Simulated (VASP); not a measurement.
A run of VASP 6.6.1:

The input INCAR:

```
PREC     = Accurate       # precision mode
ENCUT    = 520            # plane-wave cutoff, eV
EDIFF    = 1E-7           # SCF threshold, eV
ISMEAR   = -1             # smearing method
SIGMA    = 0.05           # smearing width, eV
LREAL    = F              # projectors in reciprocal space
LASPH    = T              # aspherical terms in the spheres
NELM     = 100            # most SCF steps
ALGO     = Normal         # electronic algorithm
ISIF     = 2              # what is computed and relaxed
LWAVE    = F              # write WAVECAR
LCHARG   = T              # write CHGCAR
GGA      = PS             # functional
LELF     = T              # ELF
LVHAR    = T            
NBANDS   = 19             # bands
```

File KPOINTS:

```
Automatic mesh
0
Gamma
  10 10 10
```

The input POSCAR:

```
YTl
1.0
    3.7381345559      0.0000000000      0.0000000000
    0.0000000000      3.7381345559      0.0000000000
    0.0000000000      0.0000000000      3.7381345559
Y Tl
1 1
Direct
    0.5000000000      0.5000000000      0.5000000000
    0.0000000000      0.0000000000      0.0000000000
```

Potentials or basis: VASP PAW PBE potentials, release 64 (Y_sv, Tl_d).

Launch:

```sh
$ cat potpaw_PBE.64/Y_sv/POTCAR potpaw_PBE.64/Tl_d/POTCAR > POTCAR
$ mpirun -np 1 vasp_std > vasp.out
```

Hardware: 1 thread of Intel(R) Xeon(R) Platinum 8259CL CPU @ 2.50GHz (Skylake/Cascade Lake), on a shared host.

Question: Estimate the wall time of this run.

Answer: Wall time 44 s on 1 thread of Intel(R) Xeon(R) Platinum 8259CL CPU @ 2.50GHz (Skylake/Cascade Lake), with other jobs on the host, peak memory 0.21 GiB. Counts: scf iterations 16, k points 56.
